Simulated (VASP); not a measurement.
A run of VASP 6.6.1 is set up as follows.

The input INCAR:

```
PREC = Accurate
ENCUT = 500
EDIFF = 1E-6
ISMEAR = 0
SIGMA = 0.01
LREAL = F
LASPH = T
NELM = 120
ALGO = Normal
ISIF = 2
LWAVE = F
LCHARG = F
NBANDS = 22
GGA_COMPAT = F
```

Contents of KPOINTS:

```
regular mesh
0
Gamma
  9 9 4
```

Contents of POSCAR:

```
PdPtAu
1.0
    2.7686553632      0.0000000000      0.0000000000
   -1.3843276816      2.3977258789      0.0000000000
    0.0000000000      0.0000000000      6.8216569491
Pd Pt Au
1 1 1
Direct
    0.0000000000      0.0000000000      0.3361593329
    0.6666666667      0.3333333333      0.6605849023
    0.3333333333      0.6666666667      0.0032557649
```

Potentials or basis: VASP PAW LDA potentials, release 64 (Pd, Pt, Au).

Launch:

```console
$ cat potpaw_LDA.64/Pd/POTCAR potpaw_LDA.64/Pt/POTCAR potpaw_LDA.64/Au/POTCAR > POTCAR
$ mpirun -np 1 vasp_std > vasp.out
```

(1) Predict the pressure.

(2) Estimate the band gap on the k mesh.

## Answers

(1) 0.6 GPa.

(2) zero (an odd number of electrons rules out a gap without spin polarisation).

Caveat: spin-orbit coupling is left out, which moves the levels of the heavy elements.

The LDA single point behind this (3 atoms in its input) needed 35 s on one MPI rank of Intel Xeon 8481C. The host was shared with other jobs.
